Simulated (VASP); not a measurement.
# Ca3Hg (Pm-3m) in VASP: single point with PBEsol+D3(BJ)

Aim: the single point of Ca3Hg with PBEsol+D3(BJ).

Everything below comes from runs of VASP 6.6.1. Logs are shortened: lines on timing, memory, paths and dates and some standing lists are left out, and cuts for length are marked.

## Step 1: The cell of the first run

The structure is cubic, space group Pm-3m (No. 221). Conventional cell: a = 5.100 Å, b = 5.100 Å, c = 5.100 Å, α = 90.00°, β = 90.00°, γ = 90.00°. Ca (site symmetry 4/mmm) has 8 Ca at 3.61 Å and 4 Hg at 3.61 Å within 4.7 Å. Hg (site symmetry m-3m) has 12 Ca at 3.61 Å within 4.7 Å.

## Step 2: Single point, PBEsol+D3(BJ)

INCAR

```
ALGO = Normal
EDIFF = 1E-6
ENCUT = 520
GGA = PS
ISIF = 2
ISMEAR = -1
IVDW = 12
LASPH = T
LCHARG = T
LELF = T
LREAL = F
LVHAR = T
LWAVE = F
NBANDS = 29
NELM = 100
PREC = Accurate
SIGMA = 0.05
```

KPOINTS

```
k-points
0
Gamma
  4 4 4
```

POSCAR

```
Ca3Hg
1.0
    5.1001850000      0.0000000000      0.0000000000
    0.0000000000      5.1001850000      0.0000000000
    0.0000000000      0.0000000000      5.1001850000
Ca Hg
3 1
Direct
    0.5000000000      0.0000000000      0.0000000000
    0.0000000000      0.0000000000      0.5000000000
    0.0000000000      0.5000000000      0.0000000000
    0.5000000000      0.5000000000      0.5000000000
```

Potentials or basis: VASP PAW PBE potentials, release 64 (Ca_sv, Hg).

The run is started by

```console
$ cat potpaw_PBE.64/Ca_sv/POTCAR potpaw_PBE.64/Hg/POTCAR > POTCAR
$ mpirun -np 1 vasp_std > vasp.out
```

OUTCAR:

```text
EDIFF = 1E-6
   ENCUT = 520
   GGA = PS
   ISIF = 2
   ISMEAR = -1
   IVDW = 12
   LASPH = T
   LREAL = F
   NELM = 100
   PREC = Accurate
 IVDW          = 12

 ion  position               nearest neighbor table
   1  0.500  0.000  0.000-
   2  0.000  0.000  0.500-
   3  0.000  0.500  0.000-
   4  0.500  0.500  0.500-

  LATTYP: Found a simple cubic cell.
 ALAT       =     5.1001850000

  Lattice vectors:

 A1 = (   5.1001850000,   0.0000000000,   0.0000000000)
 A2 = (   0.0000000000,   5.1001850000,   0.0000000000)
 A3 = (   0.0000000000,   0.0000000000,   5.1001850000)

Analysis of symmetry for initial positions (statically):
=====================================================================
 Subroutine PRICEL returns:
 Original cell was already a primitive cell.

 Routine SETGRP: Setting up the symmetry group for a
 simple cubic supercell.

 Subroutine GETGRP returns: Found 48 space group operations
 (whereof 48 operations were pure point group operations)
 out of a pool of 48 trial point group operations.

The static configuration has the point symmetry O_h .

Analysis of symmetry for dynamics (positions and initial velocities):
=====================================================================
 Subroutine PRICEL returns:
 Original cell was already a primitive cell.

 Routine SETGRP: Setting up the symmetry group for a
 simple cubic supercell.

 Subroutine GETGRP returns: Found 48 space group operations
 (whereof 48 operations were pure point group operations)
 out of a pool of 48 trial point group operations.

The dynamic configuration has the point symmetry O_h .

 Subroutine INISYM returns: Found 48 space group operations
 (whereof 48 operations are pure point group operations),
 and found     1 'primitive' translations

----------------------------------------------------------------------------------------

                                     Primitive cell

  volume of cell :     132.6654

  direct lattice vectors                    reciprocal lattice vectors
     5.100185000  0.000000000  0.000000000     0.196071319  0.000000000  0.000000000
     0.000000000  5.100185000  0.000000000     0.000000000  0.196071319  0.000000000
     0.000000000  0.000000000  5.100185000     0.000000000  0.000000000  0.196071319

  length of vectors
     5.100185000  5.100185000  5.100185000     0.196071319  0.196071319  0.196071319

  position of ions in fractional coordinates (direct lattice)
     0.500000000  0.000000000  0.000000000
     0.000000000  0.000000000  0.500000000
     0.000000000  0.500000000  0.000000000
     0.500000000  0.500000000  0.500000000

  ion indices of the primitive-cell ions
   primitive index   ion index
                 1           1
                 2           2
                 3           3
                 4           4

----------------------------------------------------------------------------------------

 KPOINTS: k-points

Automatic generation of k-mesh.
 Grid dimensions read from file:
 generate k-points for:    4    4    4

 Generating k-lattice:

  Cartesian coordinates                     Fractional coordinates (reciprocal lattice)
     0.049017830  0.000000000  0.000000000     0.250000000  0.000000000  0.000000000
     0.000000000  0.049017830  0.000000000     0.000000000  0.250000000  0.000000000
     0.000000000  0.000000000  0.049017830     0.000000000  0.000000000  0.250000000

  Length of vectors
     0.049017830  0.049017830  0.049017830

  Shift w.r.t. Gamma in fractional coordinates (k-lattice)
     0.000000000  0.000000000  0.000000000

 Subroutine IBZKPT returns following result:
 ===========================================

 Found     10 irreducible k-points:

 Following reciprocal coordinates:
            Coordinates               Weight
  0.000000  0.000000  0.000000      1.000000
  0.250000  0.000000  0.000000      6.000000
  0.500000  0.000000  0.000000      3.000000
  0.250000  0.250000  0.000000     12.000000
  0.500000  0.250000  0.000000     12.000000
  0.500000  0.500000  0.000000      3.000000
  0.250000  0.250000  0.250000      8.000000
  0.500000  0.250000  0.250000     12.000000
  0.500000  0.500000  0.250000      6.000000
  0.500000  0.500000  0.500000      1.000000
   k-points           NKPTS =     10   k-points in BZ     NKDIM =     10   number of bands    NBANDS=     29
   number of dos      NEDOS =    301   number of ions     NIONS =      4
   total plane-waves  NPLWV =  64000
   dimension x,y,z NGX =    40 NGY =   40 NGZ =   40
   dimension x,y,z NGXF=    80 NGYF=   80 NGZF=   80
   ions per type =               3   1
   NGX,Y,Z   is equivalent  to a cutoff of  13.04, 13.04, 13.04 a.u.
   NGXF,Y,Z  is equivalent  to a cutoff of  26.08, 26.08, 26.08 a.u.
 SYSTEM =  unknown system
   PREC   = accura    normal or accurate (medium, high low for compatibility)
   ISTART =      0    job   : 0-new  1-cont  2-samecut
   ICHARG =      2    charge: 1-file 2-atom 10-const
   ISPIN  =      1    spin polarized calculation?
   LNONCOLLINEAR =      F non collinear calculations
   LSORBIT =      F    spin-orbit coupling
   LASPH  =      T    aspherical Exc in radial PAW
   ENCUT  =  520.0 eV  38.22 Ry    6.18 a.u.   9.48  9.48  9.48*2*pi/ulx,y,z
   NELM   =    100;   NELMIN=  2; NELMDL= -5     # of ELM steps
   EDIFF  = 0.1E-05   stopping-criterion for ELM
   LREAL  =      F    real-space projection
   EDIFFG = 0.1E-04   stopping-criterion for IOM
   NSW    =      0    number of steps for IOM
   IBRION =     -1    ionic relax: 0-MD 1-quasi-New 2-CG
   NFREE  =      0    steps in history (QN), initial steepest desc. (CG)
   ISIF   =      2    stress and relaxation
   ISYM   =      2    0-nonsym 1-usesym 2-fastsym
   POTIM  = 0.5000    time-step for ionic-motion
   TEBEG  =    0.0;   TEEND  =   0.0 temperature during run
   PSTRESS=    0.0 pullay stress
   NELECT =      42.0000    total number of electrons
   NUPDOWN=      -1.0000    fix difference up-down
   EMIN   =  10.00;   EMAX   =-10.00  energy-range for DOS
   EFERMI =   0.00;   METHOD = LEGACY
   ISMEAR =    -1;   SIGMA  =   0.05  broadening in eV -4-tet -1-fermi 0-gaus
   EFERMI_NEDOS =   21; number of points for ismear=-14 and -15
   IALGO  =     38    algorithm
   IMIX   =      4    mixing-type and parameters
     AMIX     =   0.40;   BMIX     =  1.00
     AMIX_MAG =   1.60;   BMIX_MAG =  1.00
  volume/ion in A,a.u.               =      33.17       223.82
  Fermi-wavevector in a.u.,A,eV,Ry     =   1.115763  2.108487 16.938264  1.244927
  Thomas-Fermi vector in A             =   2.252371
   LORBIT       =      0    0 simple, 1 ext, 2 COOP (PROOUT), +10 PAW based schemes
   GGA     = PS    functional components
   LHFCALC =     F    Hartree Fock is set to
   AEXX    =    0.0000 exact exchange contribution
   IVDW    =    12    specifies the selected vdW correction
   LEPSILON=     F    determine dielectric tensor
   LRPA    =     F    only Hartree local field effects (RPA)
 non-spin polarized calculation
  energy-cutoff  :      520.00
  volume of cell :      132.67
 maximum number of plane-waves:      3585
 NGX is ok and might be reduce to    40
   NGX = 19   NGY = 19   NGZ = 19

 number of electron      42.0000003 magnetization

 Free energy of the ion-electron system (eV)
  ---------------------------------------------------
  ext. energy  EPLUGINS =         0.00000000
  ---------------------------------------------------
  free energy    TOTEN  =        -7.92236021 eV

  energy without entropy =       -7.88587606  energy(sigma->0) =       -7.90411814

 E-fermi :   2.4662     XC(G=0):  -8.7908

 val. band max:        2.4393448026   @ k =   0.5000   0.5000   0.2500
 cond. band min:       2.4896516710   @ k =   0.2500   0.2500   0.0000
 fundamental gap:      0.0503068684
 Fermi energy:         2.4661775754

 k-point     1 :       0.0000    0.0000    0.0000
  band No.  band energies     occupation
      1     -39.1446      2.00000
      2     -39.1043      2.00000
      3     -39.1043      2.00000
      4     -20.3154      2.00000
      5     -20.3154      2.00000
      6     -20.3154      2.00000
[... 21 lines left out ...]
     28       5.9259      0.00000
     29       5.9323      0.00000

 k-point     2 :       0.2500    0.0000    0.0000
  band No.  band energies     occupation
      1     -39.1395      2.00000
      2     -39.1094      2.00000
      3     -39.1043      2.00000
      4     -20.2983      2.00000
      5     -20.2983      2.00000
      6     -20.2876      2.00000
[... 21 lines left out ...]
     28       5.3658      0.00000
     29       5.6945      0.00000

 k-point     3 :       0.5000    0.0000    0.0000
  band No.  band energies     occupation
      1     -39.1311      2.00000
      2     -39.1177      2.00000
      3     -39.1043      2.00000
      4     -20.2754      2.00000
      5     -20.2754      2.00000
      6     -20.2267      2.00000
[... 21 lines left out ...]
     28       4.8986      0.00000
     29       5.4698      0.00000

 k-point     4 :       0.2500    0.2500    0.0000
  band No.  band energies     occupation
      1     -39.1349      2.00000
      2     -39.1110      2.00000
      3     -39.1072      2.00000
      4     -20.3085      2.00000
      5     -20.2802      2.00000
      6     -20.2493      2.00000
[... 21 lines left out ...]
     28       5.3398      0.00000
     29       5.8494      0.00000

 k-point     5 :       0.5000    0.2500    0.0000
  band No.  band energies     occupation
      1     -39.1272      2.00000
      2     -39.1177      2.00000
      3     -39.1082      2.00000
      4     -20.2870      2.00000
      5     -20.2726      2.00000
      6     -20.2538      2.00000
[... 21 lines left out ...]
     28       5.0839      0.00000
     29       5.0985      0.00000

 k-point     6 :       0.5000    0.5000    0.0000
  band No.  band energies     occupation
      1     -39.1176      2.00000
      2     -39.1176      2.00000
      3     -39.1176      2.00000
      4     -20.2987      2.00000
      5     -20.2966      2.00000
      6     -20.2068      2.00000
[... 21 lines left out ...]
     28       5.2869      0.00000
     29       5.4962      0.00000

 k-point     7 :       0.2500    0.2500    0.2500
  band No.  band energies     occupation
      1     -39.1311      2.00000
      2     -39.1109      2.00000
      3     -39.1109      2.00000
      4     -20.3319      2.00000
      5     -20.2577      2.00000
      6     -20.2577      2.00000
[... 21 lines left out ...]
     28       5.5928      0.00000
     29       5.7759      0.00000

 k-point     8 :       0.5000    0.2500    0.2500
  band No.  band energies     occupation
      1     -39.1243      2.00000
      2     -39.1176      2.00000
      3     -39.1109      2.00000
      4     -20.3315      2.00000
      5     -20.2759      2.00000
      6     -20.2656      2.00000
[... 21 lines left out ...]
     28       5.4415      0.00000
     29       5.4468      0.00000

 k-point     9 :       0.5000    0.5000    0.2500
  band No.  band energies     occupation
      1     -39.1176      2.00000
      2     -39.1176      2.00000
      3     -39.1176      2.00000
      4     -20.3525      2.00000
      5     -20.2980      2.00000
      6     -20.2701      2.00000
[... 21 lines left out ...]
     28       5.1278      0.00000
     29       5.5608      0.00000

 k-point    10 :       0.5000    0.5000    0.5000
  band No.  band energies     occupation
      1     -39.1175      2.00000
      2     -39.1175      2.00000
      3     -39.1175      2.00000
      4     -20.3875      2.00000
      5     -20.2973      2.00000
      6     -20.2973      2.00000
[... 21 lines left out ...]
     28       4.8823      0.00000
     29       5.6775      0.00000

------------------------ aborting loop because EDIFF is reached ----------------------------------------

 Edisp (eV)   -1.20564

 E8    (eV) :    -0.8597

  FORCE on cell =-STRESS in cart. coord.  units (eV):
  Direction    XX          YY          ZZ          XY          YZ          ZX
  --------------------------------------------------------------------------------------
  -------------------------------------------------------------------------------------
  Total      -2.50577    -2.50577    -2.50577     0.00000     0.00000     0.00000
  in kB     -30.26178   -30.26178   -30.26178     0.00000     0.00000     0.00000
  external pressure =      -30.26 kB  Pullay stress =        0.00 kB

 VOLUME and BASIS-vectors are now :
 -----------------------------------------------------------------------------
  energy-cutoff  :      520.00
  volume of cell :      132.67
      direct lattice vectors                 reciprocal lattice vectors
     5.100185000  0.000000000  0.000000000     0.196071319  0.000000000  0.000000000
     0.000000000  5.100185000  0.000000000     0.000000000  0.196071319  0.000000000
     0.000000000  0.000000000  5.100185000     0.000000000  0.000000000  0.196071319

 POSITION                                       TOTAL-FORCE (eV/Angst)
 -----------------------------------------------------------------------------------
      2.55009      0.00000      0.00000         0.000000      0.000000      0.000000
      0.00000      0.00000      2.55009         0.000000      0.000000      0.000000
      0.00000      2.55009      0.00000         0.000000      0.000000      0.000000
      2.55009      2.55009      2.55009         0.000000      0.000000      0.000000
 -----------------------------------------------------------------------------------
    total drift:                               -0.000000      0.000000     -0.000000

  FREE ENERGIE OF THE ION-ELECTRON SYSTEM (eV)
  ---------------------------------------------------
  free  energy   TOTEN  =        -9.1279989111 eV

  energy  without entropy=       -9.0915147670  energy(sigma->0) =       -9.10975684
```

It took 49 s on 1 thread of AMD EPYC 7R43 (Zen 3), shared host; peak memory 0.21 GiB.

What came out:

- Free energy: -9.1280 eV
- Pressure: -3.0 GPa
- Band gap on the k mesh: zero (band 21 reaches 3.05 eV, above the bottom of band 22 at 2.14 eV)
- Dispersion energy per atom: -0.301 eV

Caveat: the PAW data sets were made with another functional, which shifts forces and pressure a little; spin-orbit coupling is left out, which moves the levels of the heavy elements; pairwise dispersion overbinds metals, which lowers pressure and volume.
